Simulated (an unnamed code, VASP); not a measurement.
# BAs: VASP beside the unnamed code

Aim: how closely do two programs agree when they are given the same cell, functional and k mesh? The structure shown is the start of the unnamed-code relaxation below; VASP solves that cell, so the two are compared at the walk's first step.

Calculated with the unnamed code; plane waves, with VASP 6.6.1 beside it; PBE.

**1. Set-up**

It takes space group R3m (No. 160, trigonal). The conventional cell has a = 3.299 Å, b = 3.299 Å, c = 8.367 Å, α = 90.00°, β = 90.00°, γ = 120.00°. Nearest to B lie 4 As at 2.03 to 2.08 Å. Nearest to As lie 4 B at 2.03 to 2.08 Å. Farther neighbours are not listed.

Coordinates:

```cif
data_structure
_symmetry_space_group_name_H-M 'R3m:H'
_symmetry_Int_Tables_number 160
_cell_length_a 3.2987
_cell_length_b 3.2987
_cell_length_c 8.3672
_cell_angle_alpha 90.000
_cell_angle_beta 90.000
_cell_angle_gamma 120.000
_cell_volume 78.85
loop_
_atom_site_label
_atom_site_type_symbol
_atom_site_symmetry_multiplicity
_atom_site_Wyckoff_symbol
_atom_site_fract_x
_atom_site_fract_y
_atom_site_fract_z
_atom_site_occupancy
B1 B 3 a 0.00000 0.00000 0.00075 1
As1 As 3 a 0.00000 0.00000 0.24925 1
```

**2. The unnamed code: relaxation, PBE**

The unnamed code runs on its PAW soft_1 files.

The two programs are compared at the cell with which this relaxation starts, whose forces are those of its first step.

Input file input.yaml:

```yaml
crystal:
  lattice:
    - [0.0552601439, 2.387784235, 2.387784235]
    - [2.387784235, 0.0552601439, 2.387784235]
    - [2.387784235, 2.387784235, 0.0552601439]
  atoms:
    - { symbol: B, position: [-0.0007545085, -0.0007545085, -0.0007545085] }
    - { symbol: As, position: [0.7507545085, 0.7507545085, 0.7507545085] }
  conventional_axes: [[-1, 1, 0], [0, -1, 1], [1, 1, 1]]
kpoints:
  mp_grid: { grid: [12, 12, 12] }
hamiltonian:
  xc: pbe
  pseudopotentials: { kind: paw, paw: { folder: soft_1 } }
scf:
  occupations: { method: gaussian, width: 0.02 }
output:
  forces: true
  stress: true
  eigenvalues: true
relax:
  adjacent_minimum: "off"
  f_tol: 0.001
  max_steps: 60
  cell: { stress_tol: 0.01, fix: [a, b, gamma] }
```

Run with:

```
dft run input.yaml --threads 4 --pin off --max-ram 10240MiB --backend cpu --events-out ev --progress --plain --runs-dir out
```

Numbers of over 12 decimals in the logs are rounded to 6 here.

The log of the run:

```text
Engine: dft, aarch64-unknown-linux-gnu
Pseudopotentials: kind: paw
Pseudopotential: B, paw, valence charge 3, recommended cutoff 420 eV (normal), soft_1/B.paw
Pseudopotential: As, paw, valence charge 15, recommended cutoff 420 eV (normal), soft_1/As.paw
Functional definition: PBE
  parameter kappa = 0.804
  parameter beta = 0.066725
  exchange = pbe_x(kappa = kappa, mu = beta*pi^2/3)
  correlation = pbe_c(beta = beta)
Crystal: 2 atoms, lattice volume = 26.283 Å³
Basis set: ecut = 420 eV, 531 PW (Γ), exchange–correlation on 48×48×48 points (8 copies of the dense FFT grid, shifted against one another)
Bands: 13, of which v1, the nominal top of the filled ones, is band 9 counted from 1 (8 counted from 0)
Symmetry: 6 space group operations
Space group: R3m (ITA 160), of the structure as read, at distance tolerance 3.0e-5 Å
k-points: 189 of 1728 (time reversal used)
Non-local potential: B, projectors of the file, l = 0: 2, l = 1: 2, l = 2: 1
Non-local potential: As, projectors of the file, l = 0: 2, l = 1: 2, l = 2: 3, l = 3: 1
PAW form: soft (Blöchl's): semilocal exchange-correlation on the pseudo side does not see the compensation charge
PAW one-centre angular grid: B, 110 points (default); XC on 64 Gauss nodes
PAW one-centre angular grid: As, 590 points (default); XC on 64 Gauss nodes
Initial density: superposition of atomic densities (chi_scale 0.1, normalization cell, long waves kept (reshape's long-wave potential 0.00 eV rms))
Initial wavefunctions: pseudopotential atomic-orbital guess
Functional: x = pbe(κ = 0.804, μ = 0.219515), c = pbe(β = 0.066725)
SCF iter   1: F=—  HF=-5012.758267 eV  |F-HF|=—  |Δ(HF+E_count)|=         —  Δρ=8.29e-2  dr2=2.33e0  ethr=3.10e-3  ⟨swp⟩=5.8  Hψ=14146  notcnv=0
preconditioner: auto → none  [insulator: Δε(μ)=1.693 eV  Ē_g=12.746 eV  σ=0.020 eV  W_gap=1.00  n_scr=8 (ndim 8)  ℏωp=20.5 eV  f_vac=0.000  D(μ)=0.00/eV (n_scr^D=0)  ε∞_Penn≈3.6]
SCF iter   2: F=—  HF=-5012.082202 eV  |F-HF|=—  |Δ(HF+E_count)|=   6.76e-1  Δρ=2.63e-2  dr2=1.53e-1  ethr=3.10e-3  ⟨swp⟩=3.0  Hψ=5745  notcnv=0
SCF iter   3: F=—  HF=-5012.052804 eV  |F-HF|=—  |Δ(HF+E_count)|=   2.94e-2  Δρ=1.14e-2  dr2=2.26e-2  ethr=8.52e-4  ⟨swp⟩=2.8  Hψ=4589  notcnv=0
SCF iter   4: F=—  HF=-5012.052892 eV  |F-HF|=—  |Δ(HF+E_count)|=   8.82e-5  Δρ=4.82e-3  dr2=4.82e-3  ethr=1.25e-4  ⟨swp⟩=3.0  Hψ=4294  notcnv=0
SCF iter   5: F=—  HF=-5012.052036 eV  |F-HF|=—  |Δ(HF+E_count)|=   8.57e-4  Δρ=1.11e-3  dr2=2.46e-4  ethr=2.68e-5  ⟨swp⟩=3.0  Hψ=4911  notcnv=0
SCF iter   6: F=—  HF=-5012.052047 eV  |F-HF|=—  |Δ(HF+E_count)|=   1.14e-5  Δρ=1.42e-4  dr2=3.79e-6  ethr=1.37e-6  ⟨swp⟩=2.8  Hψ=4209  notcnv=0
SCF iter   7: F=—  HF=-5012.052049 eV  |F-HF|=—  |Δ(HF+E_count)|=   2.42e-6  Δρ=9.73e-6  dr2=2.10e-8  ethr=5.56e-10  ⟨swp⟩=4.0  Hψ=11916  notcnv=0
SCF iter   8: F=-5012.052049 eV  HF=-5012.052049 eV  |F-HF|=3.88e-10  |Δ(HF+E_count)|=   2.15e-8  Δρ=1.61e-6  dr2=5.03e-10  ethr=1.17e-10  ⟨swp⟩=2.6  Hψ=8419  notcnv=0
SCF 1 converged in 8 iterations: F = -5012.052049 eV  dr2 = 5.03e-10
  greatest PAW one-centre occupation: 0.999 electrons in one spin orbital (limit 2), on the As atom at site 1 (counted from 0), in its partial waves of l = 2
relax step   1: F+E_penalty+E_count = -5012.05204936 eV  Δ(F+E_penalty+E_count) = +0.000e0 eV  max|allowed force component| = 5.987e-2 eV/Å  Δτ_max = 0.0000 Å  P = +8.481 GPa  Ω = 26.283 Å³  fix = [a, b, gamma]  reactions: a +12.420, b +12.420 GPa  (8 SCF iters, dr2 threshold 1.00e-7 eV, accepted)
[...]
relax step   2: F+E_penalty+E_count = -5012.05246772 eV  Δ(F+E_penalty+E_count) = -4.184e-4 eV  max|allowed force component| = 6.116e-3 eV/Å  Δτ_max = 0.0034 Å  P = +7.923 GPa  Ω = 26.369 Å³  energy of the carried Pulay correction = -4.711e-5 eV  fix = [a, b, gamma]  reactions: a +12.056, b +12.056 GPa  (4 SCF iters, dr2 threshold 2.00e-7 eV, accepted)
[...]
relax step   3: F+E_penalty+E_count = -5012.05249779 eV  Δ(F+E_penalty+E_count) = -3.007e-5 eV  max|allowed force component| = 5.606e-3 eV/Å  Δτ_max = 0.0001 Å  P = +8.017 GPa  Ω = 26.353 Å³  energy of the carried Pulay correction = -3.838e-5 eV  fix = [a, b, gamma]  reactions: a +12.088, b +12.088 GPa  (3 SCF iters, dr2 threshold 2.00e-7 eV, accepted)
[...]
relax step   4: F+E_penalty+E_count = -5012.05250690 eV  Δ(F+E_penalty+E_count) = -9.113e-6 eV  max|allowed force component| = 1.546e-5 eV/Å  Δτ_max = 0.0002 Å  P = +8.056 GPa  Ω = 26.346 Å³  energy of the carried Pulay correction = -3.437e-5 eV  fix = [a, b, gamma]  reactions: a +12.084, b +12.084 GPa  (3 SCF iters, dr2 threshold 3.83e-8 eV, accepted)
[...]
relax step   5: F+E_penalty+E_count = -5012.05253877 eV  Δ(F+E_penalty+E_count) = -3.187e-5 eV  max|allowed force component| = 2.726e-5 eV/Å  Δτ_max = 0.0000 Å  P = +8.058 GPa  Ω = 26.346 Å³  fix = [a, b, gamma]  reactions: a +12.086, b +12.086 GPa  stress off target by 2.74e-3 GPa on what of the cell is left free  SCF on the basis re-selected at this cell (its energy is not comparable with the rows above)  (5 SCF iters)
basis re-selected at this cell: Δ(F+E_penalty+E_count) = -3.187e-5 eV, ΔP = +0.002 GPa vs the last step (what re-selecting the basis moved, of the pressure what is left beyond the Pulay correction that the steps carried, after the strain that the cell walked since its last selection, with what the two solves' SCF thresholds leave and, on support functions, any second-order correction that the steps lacked; it is no m [...]
SCF converged after 5 iterations
Free energy (F): -5012.052539 eV
Harris-Foulkes:  -5012.052539 eV  (|F-HF|=9.09e-13)
Internal energy: -5012.052539 eV  (E = F + TS)
E sigma→0 (E₀):  -5012.052539 eV
Fermi energy:    11.839275 eV
--- Per-component energies (eV) ---
  E_band       = -210.026427
  E_kinetic    = 148.453593
  E_local      = -1924.926378  (includes V_loc(G=0)·N_el)
  E_nonlocal   = -384.182523
  E_hartree    = 1090.100113
  E_xc         = -103.939236
  E_vxc        = -113.410958  (∫ρ·V_xc dr)
  E_paw        = -2092.436303  (= ΣΔE_a)
  E_vpaw       = -116.160369  (= ΣTr[D̂ρ^β])
  E_aug_tail   = -0.000003  (compensation charges beyond the density's cutoff)
  E_ewald      = -1745.121802
  E_smearing   = -0.000000  (= −TS)
  E_closure    = 0.000000  (closes the sum)
  Σ components = -5012.052539   (vs F -5012.052539, Δ=0.00e0)
--- Forces (eV/Å), atoms counted from 1 ---
  atom   1  B     -0.00002723    -0.00002723    -0.00002723
  atom   2  As     0.00002729     0.00002729     0.00002729
  max |Σ_I F_I| component: 6.04e-8 eV/Å
--- Stress (GPa, compression-positive) ---
        8.058368      -4.027815      -4.027815
       -4.027815       8.058368      -4.027815
       -4.027815      -4.027815       8.058368
  P = ⅓ Tr σ = 8.0584 GPa (80.584 kbar)
--- Band table (eV; the first three rows and the last of 189) ---
  k-point 0: bands = [... 5 lower, -4.4821, 10.9871, 11.3553, 11.3553, 14.0483, 14.7566, 14.7566, 16.4774]
  k-point 1: bands = [... 5 lower, -4.3619, 10.2833, 10.8064, 11.1130, 14.3026, 14.9146, 15.0599, 17.0804]
  k-point 2: bands = [... 5 lower, -4.0047, 8.3422, 10.3210, 10.6030, 14.4831, 15.2602, 15.6697, 18.3082]
  k-point 188: bands = [... 5 lower, -1.7562, 2.1666, 9.6230, 9.6230, 14.6420, 16.2868, 16.2868, 20.3835]
--- Relaxed structure (4 steps of the walk, 4 accepted, 1 SCFs on fresh bases) ---
  F+E_penalty+E_count = -5012.05253877 eV   max|allowed force component| = 2.726e-5 eV/Å   (the final SCF, on the basis selected at the relaxed cell)
  cell:  # Å, volume = 26.3457 Å³
    - [0.059102, 2.391627, 2.391627]
    - [2.391627, 0.059102, 2.391627]
    - [2.391627, 2.391627, 0.059102]
  atoms:
    - { symbol: B, position: [-0.0011838, -0.0011838, -0.0011838] }
    - { symbol: As, position: [0.751184, 0.751184, 0.751184] }
```

The job ended after 7.3 s (4 threads of Arm Neoverse V2, shared host; peak memory 0.41 GiB).

**3. VASP: single point, PBE, start cell, pair 1**

The same cell, functional, mesh and smearing now go to VASP, with its own data sets.

Lines of VASP's logs that name or quote its potential files are left out.

Input file INCAR:

```
SYSTEM = BAs
PREC = Accurate
ENCUT = 420
EDIFF = 1E-06
NELM = 120
ISMEAR = 0
SIGMA = 0.02
LREAL = .FALSE.
ALGO = Normal
GGA = PE
NBANDS = 10
LORBIT = 11
LWAVE = .FALSE.
LCHARG = .FALSE.
ISIF = 2
LASPH = .TRUE.
GGA_COMPAT = .FALSE.
EFERMI = MIDGAP
KPAR = 2
```

Input file POSCAR:

```
BAs
1.0
    0.0552600000      2.3877840000      2.3877840000
    2.3877840000      0.0552600000      2.3877840000
    2.3877840000      2.3877840000      0.0552600000
B As
1 1
Direct
    0.9992454710      0.9992454710      0.9992454710
    0.7507545290      0.7507545290      0.7507545290
```

Input file KPOINTS:

```
Automatic mesh
0
Gamma
12 12 12
0 0 0
```

Potentials, in the order of the species: B and As (PBE family, release 64).

Run with:

```
mpirun -np 2 vasp_std
```

The log of the run:

```text
[banner, memory and clock lines left out]
running    2 mpi-ranks, on    1 nodes
 distrk:  each k-point on    1 cores,    2 groups
 distr:  one band on    1 cores,    1 groups

 POSCAR found type information on POSCAR B As
 POSCAR found :  2 types and       2 ions
 LDA part: xc-table for (Slater+PW92), standard interpolation
 POSCAR, INCAR and KPOINTS ok, starting setup
 FFT: planning ... GRIDC
 FFT: planning ... GRID_SOFT
 FFT: planning ... GRID
 WAVECAR not read
 entering main loop
       N       E                     dE             d eps       ncg     rms          rms(c)
DAV:   1     0.949581870719E+01    0.94958E+01   -0.34556E+03  3780   0.602E+02
DAV:   2    -0.115550532282E+02   -0.21051E+02   -0.20226E+02  5338   0.982E+01
DAV:   3    -0.120592321368E+02   -0.50418E+00   -0.50342E+00  4500   0.151E+01
DAV:   4    -0.120604370428E+02   -0.12049E-02   -0.12048E-02  4592   0.832E-01
DAV:   5    -0.120604388614E+02   -0.18186E-05   -0.18186E-05  4426   0.313E-02    0.520E+00
DAV:   6    -0.114225880537E+02    0.63785E+00   -0.17635E+00  4068   0.591E+00    0.253E+00
DAV:   7    -0.113532873293E+02    0.69301E-01   -0.22594E-01  4592   0.249E+00    0.101E+00
DAV:   8    -0.113459507151E+02    0.73366E-02   -0.21885E-02  4174   0.890E-01    0.108E-01
DAV:   9    -0.113462723236E+02   -0.32161E-03   -0.73467E-04  4374   0.176E-01    0.622E-02
DAV:  10    -0.113464255682E+02   -0.15324E-03   -0.21003E-04  4162   0.939E-02    0.130E-02
DAV:  11    -0.113464307718E+02   -0.52036E-05   -0.56166E-06  4762   0.175E-02    0.112E-02
DAV:  12    -0.113464309298E+02   -0.15802E-06   -0.22037E-06  4142   0.953E-03
   1 F= -.11346431E+02 E0= -.11346431E+02  d E =0.000000E+00
```

Parts of OUTCAR (step 3):

```text
ion  position               nearest neighbor table
   1  0.999  0.999  0.999-   2 2.03   2 2.03   2 2.03   2 2.08
   2  0.751  0.751  0.751-   1 2.03   1 2.03   1 2.03   1 2.08

  LATTYP: Found a trigonal (rhomboedric) cell.
 ALAT       =     3.3772886357
 COS(alpha) =     0.5230027396

 Subroutine GETGRP returns: Found  6 space group operations
 (whereof  6 operations were pure point group operations)

The static configuration has the point symmetry C_3v.

 Found    189 irreducible k-points:

   k-points           NKPTS =    189   k-points in BZ     NKDIM =    189   number of bands    NBANDS=     10

   dimension x,y,z NGX =    24 NGY =   24 NGZ =   24
   dimension x,y,z NGXF=    48 NGYF=   48 NGZF=   48

   ENCUT  =  420.0 eV  30.87 Ry    5.56 a.u.   5.64  5.64  5.64*2*pi/ulx,y,z

   NELECT =       8.0000    total number of electrons

 k-points in reciprocal lattice and weights: Automatic mesh
   0.00000000  0.00000000  0.00000000       0.001
   0.08333333  0.00000000  0.00000000       0.003
   0.16666667  0.00000000  0.00000000       0.003
   0.25000000  0.00000000  0.00000000       0.003
   0.33333333  0.00000000  0.00000000       0.003
   0.41666667  0.00000000 -0.00000000       0.003
   0.50000000  0.00000000  0.00000000       0.002
   0.08333333  0.08333333  0.00000000       0.003
   0.16666667  0.08333333  0.00000000       0.007
[...]
-0.41666667  0.50000000  0.41666667       0.003
   0.50000000  0.50000000  0.50000000       0.001

 average (electrostatic) potential at core
       1 -26.3293       2 -48.3959

 E-fermi :   7.1214

 k-point     1 :       0.0000    0.0000    0.0000
  band No.  band energies     occupation
      1      -9.2080      2.00000
      2       6.3504      2.00000
      3       6.6203      2.00000
      4       6.6203      2.00000
      5       9.3468      0.00000
      6      10.0606      0.00000
      7      10.0606      0.00000
      8      11.8113      0.00000
      9      16.3263      0.00000
    ...

 k-point     2 :       0.0833    0.0000    0.0000
  band No.  band energies     occupation
      1      -9.0876      2.00000
      2       5.5672      2.00000
      3       6.1473      2.00000
      4       6.3787      2.00000
      5       9.6073      0.00000
      6      10.2211      0.00000
      7      10.3654      0.00000
      8      12.4049      0.00000
      9      16.8269      0.00000
    ...

 k-point     3 :       0.1667    0.0000    0.0000
  band No.  band energies     occupation
      1      -8.7298      2.00000
      2       3.6177      2.00000
      3       5.6610      2.00000
      4       5.8697      2.00000
      5       9.8022      0.00000
      6      10.5589      0.00000
      7      10.9815      0.00000
      8      13.6229      0.00000
      9      17.5644      0.00000
    ...

  Total        1.5231495      1.5231495      1.5231495     -0.6515357     -0.6515357     -0.6515357
  in kB       92.8494447     92.8494447     92.8494447    -39.7168668    -39.7168668    -39.7168668
  external PRESSURE =      92.8494447 kB  Pullay stress =       0.0000000 kB

  energy-cutoff  :      420.00
  volume of cell :       26.28
      direct lattice vectors                 reciprocal lattice vectors
     0.055260000  2.387784000  2.387784000    -0.216812138  0.211907995  0.211907995
     2.387784000  0.055260000  2.387784000     0.211907995 -0.216812138  0.211907995
     2.387784000  2.387784000  0.055260000     0.211907995  0.211907995 -0.216812138

 POSITION                                       TOTAL-FORCE (eV/Angst)
 -----------------------------------------------------------------------------------
      4.82718      4.82718      4.82718        -0.066437     -0.066437     -0.066437
      3.62677      3.62677      3.62677         0.066437      0.066437      0.066437
 -----------------------------------------------------------------------------------
    total drift:                               -0.000023     -0.000023     -0.000023

  FREE ENERGIE OF THE ION-ELECTRON SYSTEM (eV)
  ---------------------------------------------------
  free  energy   TOTEN  =       -11.3464309298 eV

  energy  without entropy=      -11.3464309298  energy(sigma->0) =      -11.34643093

 total charge
# of ion       s       p       d       tot
------------------------------------------
    1        0.666   1.220   0.000   1.886
    2        1.172   1.693   0.096   2.961
--------------------------------------------------
tot          1.838   2.913   0.096   4.847

[... 3 further parts left out ...]
```

The run ends at a pressure of 9.28 GPa, with forces up to 0.12 eV/Å.

**4. Side by side**

Known differences besides the potentials themselves: the data sets hold 18 valence electrons in the unnamed code (on its PAW soft_1 files) and 8 in VASP. Total energies have different zeros and are not compared.

Forces (eV/Å; atoms numbered as in POSCAR):

```csv
atom,"unnamed code x, y, z","VASP x, y, z"
B1,"-0.060, -0.060, -0.060","-0.066, -0.066, -0.066"
As2,"0.060, 0.060, 0.060","0.066, 0.066, 0.066"
```

The forces differ by 6.6 meV/Å r.m.s., which is 9.9 % of the r.m.s. force of 0.066 eV/Å (both taken over all components).

**5. The unnamed code: relaxation, PBE**

The two programs are compared at the cell with which this relaxation starts, whose forces are those of its first step. The cell compared in this pair holds 25.81 Å³, against 26.28 Å³ for the pair before.

The structure compared here is the start of the unnamed-code relaxation; VASP solves that cell, so the two are compared at the walk's first step.

input.yaml, the sections that differ from step 2:

```yaml
crystal:
  lattice:
    - [0.0751335448, 2.3836109958, 2.3836109958]
    - [2.3836109958, 0.0751335448, 2.3836109958]
    - [2.3836109958, 2.3836109958, 0.0751335448]
  atoms:
    - { symbol: B, position: [-0.0011838004, -0.0011838004, -0.0011838004] }
    - { symbol: As, position: [0.7511838004, 0.7511838004, 0.7511838004] }
  conventional_axes: [[-1, 1, 0], [0, -1, 1], [1, 1, 1]]
# kpoints, hamiltonian, scf, output, relax: as in step 2
```

Run with:

```
dft run input.yaml --threads 4 --pin off --max-ram 10240MiB --backend cpu --events-out ev --progress --plain --runs-dir out
```

The log of the run:

```text
[...]
Crystal: 2 atoms, lattice volume = 25.805 Å³
Basis set: ecut = 420 eV, 531 PW (Γ), exchange–correlation on 48×48×48 points (8 copies of the dense FFT grid, shifted against one another)
Bands: 13, of which v1, the nominal top of the filled ones, is band 9 counted from 1 (8 counted from 0)
Symmetry: 6 space group operations
[...]
k-points: 189 of 1728 (time reversal used)
[...]
k-point 188: bands = [... 5 lower, -1.6614, 2.3035, 9.9896, 9.9896, 15.2401, 16.6883, 16.6883, 20.7810]
--- Relaxed structure (4 steps of the walk, 4 accepted, 1 SCFs on fresh bases) ---
[...]
cell:  # Å, volume = 25.8693 Å³
    - [0.079142, 2.387620, 2.387620]
    - [2.387620, 0.079142, 2.387620]
    - [2.387620, 2.387620, 0.079142]
  atoms:
    - { symbol: B, position: [-0.00164999, -0.00164999, -0.00164999] }
    - { symbol: As, position: [0.751650, 0.751650, 0.751650] }
[key lines of the parts left out:]
SCF converged after 5 iterations
Free energy (F): -5012.003823 eV
Fermi energy:    12.126353 eV
P = ⅓ Tr σ = 11.2268 GPa (112.268 kbar)
```

Wall time 7.4 s (4 threads of Arm Neoverse V2, shared host); peak memory 0.4 GiB.

[end of part 1 of 2]

[Lines on the potential files, build, host, timing and source positions are cut from VASP's logs without a mark.]

[Logs are printed without paths, hosts, clocks, repeated set-up lines and the standing remarks that a program may print on its own settings, such as how far it seeks lower states.]

[Hosts, paths, dates, database ids (printed as entryN), source tags and the programs' standing remarks are cut or masked in the printed files.]

[VASP runs that did not converge can be left out without a line of their own.]
